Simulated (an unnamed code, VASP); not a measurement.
# ZnP2O6 (C2/c) in two plane-wave programs, part 2 of 2

One calculation is typed for both programs; each brings its own data sets. How far apart do they land? The cell is taken from a series of runs on this material, whose earlier steps may have relaxed, scaled, displaced or heated it; both programs get it as it stands.

VASP 6.6.1 and the unnamed code.

So far: Starting point; the unnamed code: relaxation of cell and atoms, PBEsol.

## Step 3: VASP: relaxation of cell and atoms, PBEsol

Level of this step: PBEsol; plane waves and PAW (Zn, P, O) (VASP).

The same cell, functional and mesh now go to VASP, with its own data sets.

Lines of VASP's logs that name or quote its potential files are left out.

INCAR reads:

```
SYSTEM = ZnP2O6
PREC = Accurate
ENCUT = 600
EDIFF = 1E-07
NELM = 120
ISMEAR = 0
SIGMA = 0.01
LREAL = .FALSE.
ALGO = Normal
GGA = PS
NBANDS = 76
LORBIT = 11
LWAVE = .FALSE.
LCHARG = .FALSE.
ISIF = 3
IBRION = 2
NSW = 80
EDIFFG = -0.005
LASPH = .TRUE.
GGA_COMPAT = .FALSE.
NELMIN = 4
EFERMI = MIDGAP
KPAR = 4
```

POSCAR reads:

```
ZnP2O6
1.0
    4.8672850000     -4.4307080000      0.0000000000
    4.8672850000      4.4307080000      0.0000000000
   -1.5575950000      0.0000000000      4.7167120000
Zn P O
2 4 12
Direct
    0.8830353975      0.1169645511      0.2500000000
    0.1169646025      0.8830353461      0.7500000000
    0.8029992516      0.6233256582      0.2408139399
    0.3766742904      0.1970006970      0.2591860601
    0.1970007484      0.3766742390      0.7591860601
    0.6233257096      0.8029992002      0.7408139399
    0.8923884563      0.4070411421      0.1909172110
    0.5929588065      0.1076114923      0.3090827890
    0.1076115437      0.5929587551      0.8090827890
    0.4070411935      0.8923884049      0.6909172110
    0.9480394027      0.8012722884      0.3412044238
    0.1987276602      0.0519605459      0.1587955762
    0.3451693154      0.3579428434      0.5407427886
    0.6420571052      0.6548306332      0.9592572114
    0.6548306846      0.6420570539      0.4592572114
    0.3579428947      0.3451692640      0.0407427886
    0.8012723398      0.9480393513      0.8412044238
    0.0519605973      0.1987276088      0.6587955762
```

KPOINTS reads:

```
Automatic mesh
0
Gamma
5 5 6
0 0 0
```

PAW data sets: Zn, P and O (PBE family, release 64).

Launch:

```console
mpirun -np 4 vasp_std
```

Numbers of over 12 decimals in the logs are rounded to 6 here.

Output:

```text
[banner, memory and clock lines left out]
running    4 mpi-ranks, on    1 nodes
 distrk:  each k-point on    1 cores,    4 groups
 distr:  one band on    1 cores,    1 groups

 POSCAR found type information on POSCAR ZnP O
 POSCAR found :  3 types and      18 ions
|                                                                             |
|               ----> ADVICE to this user running VASP <----                  |
|                                                                             |
|     You have a (more or less) 'large supercell' and for larger cells it     |
|     might be more efficient to use real-space projection operators.         |
|     Therefore, try LREAL= Auto in the INCAR file.                           |
|     Mind: For very accurate calculation, you might also keep the            |
|     reciprocal projection scheme (i.e. LREAL=.FALSE.).                      |
|                                                                             |

|                                                                             |
|               ----> ADVICE to this user running VASP <----                  |
|                                                                             |
|     You enforced a specific xc type in the INCAR file but a different       |
|     [... a line on the potential file left out ...]
|     I HOPE YOU KNOW WHAT YOU ARE DOING!                                     |
|                                                                             |

 LDA part: xc-table for (Slater+PW92), standard interpolation
 POSCAR, INCAR and KPOINTS ok, starting setup
 FFT: planning ... GRIDC
 FFT: planning ... GRID_SOFT
 FFT: planning ... GRID
 WAVECAR not read
 entering main loop
       N       E                     dE             d eps       ncg     rms          rms(c)
DAV:   1     0.147111555217E+04    0.14711E+04   -0.60233E+04  7296   0.187E+03
DAV:   2     0.694990545175E+02   -0.14016E+04   -0.13133E+04  8088   0.488E+02
DAV:   3    -0.131819765716E+03   -0.20132E+03   -0.19811E+03  7880   0.196E+02
DAV:   4    -0.141033878611E+03   -0.92141E+01   -0.91236E+01  9128   0.455E+01
DAV:   5    -0.141210746532E+03   -0.17687E+00   -0.17615E+00  9224   0.631E+00    0.450E+01
DAV:   6    -0.125714834142E+03    0.15496E+02   -0.46531E+01 10328   0.478E+01    0.239E+01
DAV:   7    -0.126132388497E+03   -0.41755E+00   -0.10148E+01  8576   0.128E+01    0.813E+00
DAV:   8    -0.126031816848E+03    0.10057E+00   -0.12800E+00 10160   0.138E+01    0.269E+00
DAV:   9    -0.126001176786E+03    0.30640E-01   -0.23566E-01 10632   0.879E+00    0.977E-01
DAV:  10    -0.126004804537E+03   -0.36278E-02   -0.68771E-02 10752   0.158E+00    0.532E-01
DAV:  11    -0.126004518516E+03    0.28602E-03   -0.12367E-02 10488   0.130E+00    0.267E-01
DAV:  12    -0.126004862465E+03   -0.34395E-03   -0.21588E-03 10400   0.314E-01    0.903E-02
DAV:  13    -0.126004930453E+03   -0.67988E-04   -0.96173E-04  9840   0.709E-01    0.544E-02
DAV:  14    -0.126004890077E+03    0.40376E-04   -0.16398E-04 10224   0.263E-01    0.130E-02
DAV:  15    -0.126004896243E+03   -0.61658E-05   -0.65105E-05 10736   0.759E-02    0.103E-02
DAV:  16    -0.126004895938E+03    0.30478E-06   -0.12090E-05  9496   0.256E-02    0.346E-03
DAV:  17    -0.126004896938E+03   -0.99992E-06   -0.37407E-06  9424   0.152E-02    0.301E-03
DAV:  18    -0.126004896939E+03   -0.11460E-08   -0.76169E-07  8392   0.173E-02
   1 F= -.12600490E+03 E0= -.12600490E+03  d E =-.126005E+03
[... from here on, the cycles between the ionic steps are left out ...]
  25 F= -.12605836E+03 E0= -.12605836E+03  d E =-.473433E-04
  26 F= -.12605837E+03 E0= -.12605837E+03  d E =-.779078E-05
  27 F= -.12605838E+03 E0= -.12605838E+03  d E =-.246039E-04
  28 F= -.12605839E+03 E0= -.12605839E+03  d E =-.284554E-04
  29 F= -.12605839E+03 E0= -.12605839E+03  d E =-.315570E-04
  30 F= -.12605840E+03 E0= -.12605840E+03  d E =-.105485E-04
  31 F= -.12605841E+03 E0= -.12605841E+03  d E =-.176483E-04
  32 F= -.12605842E+03 E0= -.12605842E+03  d E =-.996536E-05
  33 F= -.12605842E+03 E0= -.12605842E+03  d E =-.132144E-04
  34 F= -.12605843E+03 E0= -.12605843E+03  d E =-.831492E-05
  35 F= -.12605844E+03 E0= -.12605844E+03  d E =-.212884E-04
 curvature:  -2.54 expect dE=-0.122E-03 dE for cont linesearch -0.303E-06
 trial: gam= 0.69656 g(F)=  0.472E-04 g(S)=  0.879E-06 ort = 0.628E-05 (trialstep = 0.291E+00)
 search vector abs. value=  0.217E-03
 bond charge predicted
       N       E                     dE             d eps       ncg     rms          rms(c)
DAV:   1    -0.126058446306E+03   -0.44508E-05   -0.33468E-03  7296   0.250E-01    0.244E-02
DAV:   2    -0.126058452450E+03   -0.61438E-05   -0.95944E-05  8968   0.427E-02    0.974E-03
DAV:   3    -0.126058451488E+03    0.96200E-06   -0.22694E-06  9560   0.874E-03    0.546E-03
DAV:   4    -0.126058451148E+03    0.34014E-06   -0.10919E-06  9112   0.529E-03    0.174E-03
DAV:   5    -0.126058451094E+03    0.54290E-07   -0.11899E-07  4864   0.278E-03
  36 F= -.12605845E+03 E0= -.12605845E+03  d E =-.926035E-05
 trial-energy change:   -0.000009  1 .order   -0.000009   -0.000015   -0.000002
 step:   0.3360(harm=  0.3462)  dis= 0.00026  next Energy=  -126.058451 (dE=-0.945E-05)
 reached required accuracy - stopping structural energy minimisation
```

Parts of OUTCAR (step 3):

```text
ion  position               nearest neighbor table
   1  0.883  0.117  0.250-   7 2.01   8 2.01  17 2.05  18 2.05  11 2.21  12 2.21
   2  0.117  0.883  0.750-   9 2.01  10 2.01  11 2.05  12 2.05  17 2.21  18 2.21
   3  0.803  0.623  0.241-   7 1.48  11 1.50  14 1.59  15 1.60   6 2.95   6 2.95
   4  0.377  0.197  0.259-   8 1.48  12 1.50  13 1.59  16 1.60   5 2.95   5 2.95
   5  0.197  0.377  0.759-   9 1.48  18 1.50  16 1.59  13 1.60   4 2.95   4 2.95
   6  0.623  0.803  0.741-  10 1.48  17 1.50  15 1.59  14 1.60   3 2.95   3 2.95
   7  0.892  0.407  0.191-   3 1.48   1 2.01
   8  0.593  0.108  0.309-   4 1.48   1 2.01
   9  0.108  0.593  0.809-   5 1.48   2 2.01
  10  0.407  0.892  0.691-   6 1.48   2 2.01
  11  0.948  0.801  0.341-   3 1.50   2 2.05   1 2.21
  12  0.199  0.052  0.159-   4 1.50   2 2.05   1 2.21
  13  0.345  0.358  0.541-   4 1.59   5 1.60
  14  0.642  0.655  0.959-   3 1.59   6 1.60
  15  0.655  0.642  0.459-   6 1.59   3 1.60
  16  0.358  0.345  0.041-   5 1.59   4 1.60
  17  0.801  0.948  0.841-   6 1.50   1 2.05   2 2.21
  18  0.052  0.199  0.659-   5 1.50   1 2.05   2 2.21

  LATTYP: Found a base centered monoclinic cell.
 ALAT       =     9.7345700000
 B/A-ratio  =     0.9103037936
 C/A-ratio  =     0.5102680556
 COS(beta)  =    -0.3135735271

 Subroutine GETGRP returns: Found  4 space group operations
 (whereof  2 operations were pure point group operations)

The static configuration has the point symmetry S_2 .
 The point group associated with its full space group is C_2h.

 Found     48 irreducible k-points:

   k-points           NKPTS =     48   k-points in BZ     NKDIM =     48   number of bands    NBANDS=     76

   dimension x,y,z NGX =    54 NGY =   54 NGZ =   40
   dimension x,y,z NGXF=   108 NGYF=  108 NGZF=   80

   ENCUT  =  600.0 eV  44.10 Ry    6.64 a.u.  13.15 13.15  9.92*2*pi/ulx,y,z

   NELECT =     116.0000    total number of electrons

 k-points in reciprocal lattice and weights: Automatic mesh
   0.00000000  0.00000000  0.00000000       0.007
   0.20000000 -0.00000000  0.00000000       0.027
   0.40000000  0.00000000  0.00000000       0.027
   0.20000000  0.20000000 -0.00000000       0.013
   0.40000000  0.20000000  0.00000000       0.027
  -0.40000000  0.20000000  0.00000000       0.027
  -0.20000000  0.20000000  0.00000000       0.013
   0.40000000  0.40000000  0.00000000       0.013
  -0.40000000  0.40000000  0.00000000       0.013
[...]
0.40000000  0.40000000  0.50000000       0.013
  -0.40000000  0.40000000  0.50000000       0.013

 average (electrostatic) potential at core
       1 -34.1935       2 -34.1935       3 -87.6748       4 -87.6748       5 -87.6748
       6 -87.6748       7 -71.9231       8 -71.9231       9 -71.9231      10 -71.9231
      11 -72.2375      12 -72.2375      13 -73.6776      14 -73.6776      15 -73.6776
      16 -73.6776      17 -72.2375      18 -72.2375

 E-fermi :   3.8401

 k-point     1 :       0.0000    0.0000    0.0000
  band No.  band energies     occupation
    ...
     54       0.7326      2.00000
     55       0.7990      2.00000
     56       0.8437      2.00000
     57       1.3049      2.00000
     58       1.4021      2.00000
     59       6.2466      0.00000
     60       7.9434      0.00000
     61       8.4119      0.00000
     62       8.7697      0.00000
     63      10.0497      0.00000
    ...

 k-point     2 :       0.2000   -0.0000    0.0000
  band No.  band energies     occupation
    ...
     54       0.7669      2.00000
     55       0.8245      2.00000
     56       1.0020      2.00000
     57       1.3060      2.00000
     58       1.3855      2.00000
     59       6.5434      0.00000
     60       7.9447      0.00000
     61       8.3884      0.00000
     62       8.7640      0.00000
     63       9.7974      0.00000
    ...

 k-point     3 :       0.4000    0.0000    0.0000
  band No.  band energies     occupation
    ...
     54       0.8996      2.00000
     55       0.9940      2.00000
     56       1.1230      2.00000
     57       1.3013      2.00000
     58       1.3617      2.00000
     59       7.2400      0.00000
     60       7.8492      0.00000
     61       8.3150      0.00000
     62       8.6885      0.00000
     63       9.5244      0.00000
    ...

  Total        0.0112792      0.0253965     -0.0127909      0.0000000      0.0000000      0.0231716
  in kB        0.0880733      0.1983080     -0.0998774      0.0000000      0.0000000      0.1809354
  external PRESSURE =       0.0621680 kB  Pullay stress =       0.0000000 kB

  energy-cutoff  :      600.00
  volume of cell :      205.18
      direct lattice vectors                 reciprocal lattice vectors
     4.884128629 -4.437334483 -0.006305263     0.102416213 -0.112680259  0.033933276
     4.884128629  4.437334483 -0.006305263     0.102416213  0.112680259  0.033933276
    -1.569088244  0.000000000  4.735766661     0.000272717  0.000000000  0.211249411

 POSITION                                       TOTAL-FORCE (eV/Angst)
 -----------------------------------------------------------------------------------
      4.49186     -3.39750      1.17764         0.000000     -0.001773      0.000000
      3.70731      3.39750      3.54552         0.000000      0.001773      0.000000
      6.59417     -0.80141      1.13920         0.002086      0.000765     -0.000578
      2.38954     -0.80141      1.21607        -0.002086      0.000765      0.000578
      1.60500      0.80141      3.58395        -0.002086     -0.000765      0.000578
      5.80963      0.80141      3.50709         0.002086     -0.000765     -0.000578
      6.05087     -2.16716      0.90170        -0.003724     -0.002257     -0.001752
      2.93284     -2.16716      1.45357         0.003724     -0.002257      0.001752
      2.14829      2.16716      3.82146         0.003724      0.002257      0.001752
      5.26633      2.16716      3.26958        -0.003724      0.002257     -0.001752
      8.02366     -0.65127      1.61145         0.002816      0.000620      0.000383
      0.96005     -0.65127      0.74382        -0.002816      0.000620     -0.000383
      2.58837      0.05295      2.55591        -0.000129     -0.002377     -0.000520
      4.82626      0.05295      4.53512         0.000129     -0.002377      0.000520
      5.61080     -0.05295      2.16724         0.000129      0.002377      0.000520
      3.37291     -0.05295      0.18803        -0.000129      0.002377     -0.000520
      7.23912      0.65127      3.97934         0.002816     -0.000620      0.000383
      0.17550      0.65127      3.11170        -0.002816     -0.000620     -0.000383
 -----------------------------------------------------------------------------------
    total drift:                                0.002470      0.001468      0.000125

  FREE ENERGIE OF THE ION-ELECTRON SYSTEM (eV)
  ---------------------------------------------------
  free  energy   TOTEN  =      -126.0584510936 eV

  energy  without entropy=     -126.0584510936  energy(sigma->0) =     -126.05845109

 reached required accuracy - stopping structural energy minimisation

 total charge
# of ion       s       p       d       tot
------------------------------------------
    1        0.359   0.400   9.931  10.690
    2        0.359   0.400   9.931  10.690
    3        0.906   1.492   0.000   2.398
    4        0.906   1.492   0.000   2.398
    5        0.906   1.492   0.000   2.398
    6        0.906   1.492   0.000   2.398
    7        1.559   3.596   0.000   5.155
    8        1.559   3.596   0.000   5.155
    9        1.559   3.596   0.000   5.155
   10        1.559   3.596   0.000   5.155
   11        1.560   3.585   0.000   5.146
   12        1.560   3.585   0.000   5.146
   13        1.549   3.666   0.000   5.215
   14        1.549   3.666   0.000   5.215
   15        1.549   3.666   0.000   5.215
   16        1.549   3.666   0.000   5.215
   17        1.560   3.585   0.000   5.146
   18        1.560   3.585   0.000   5.146
--------------------------------------------------
tot         23.014  50.154  19.862  93.031

[... 3 further parts left out ...]
```

The run keeps the 4 symmetry operations of its start, so it cannot find a distortion of lower symmetry.

## Step 4: Comparison

Known differences besides the potentials themselves: fixed occupations in the unnamed code, narrow Gaussian smearing in VASP; the cutoff is 420 eV in the unnamed code and 600 eV in VASP; the unnamed code makes its cores anew for this functional, VASP keeps those of its PBE data sets; the unnamed code adds a Pulay correction to the stress that steers its cell, VASP none. Total energies have different zeros and are not compared.

Both answers:

```
                                         quantity  unnamed   VASP  difference
                                      volume (Å³)  205.78  205.18     +0.29 %
edge a after relaxation, in the typed setting (Å)   6.607   6.599     +0.12 %
edge c after relaxation, in the typed setting (Å)   4.993   4.989     +0.08 %
```

## Step 5: Summary of results

| Property | Result |
| --- | --- |
| difference in volume (relaxation of cell and atoms, PBEsol) | 0.29 % |

What this shows: The difference in volume is 0.29 % (relaxation of cell and atoms, PBEsol), within the 1.2 % picked in this series as the mark of a large difference, as far as the stopping tolerances let one tell. How closely two codes agree says nothing of how well the functional describes the real material.

[Lines on the potential files, build, host, timing and source positions are cut from VASP's logs without a mark.]

[Logs are printed without paths, hosts, clocks, repeated set-up lines and the standing remarks that a program may print on its own settings, such as how far it seeks lower states.]

[Hosts, paths, dates, database ids (printed as entryN), source tags and the programs' standing remarks are cut or masked in the printed files.]

[VASP runs that did not converge can be left out without a line of their own.]
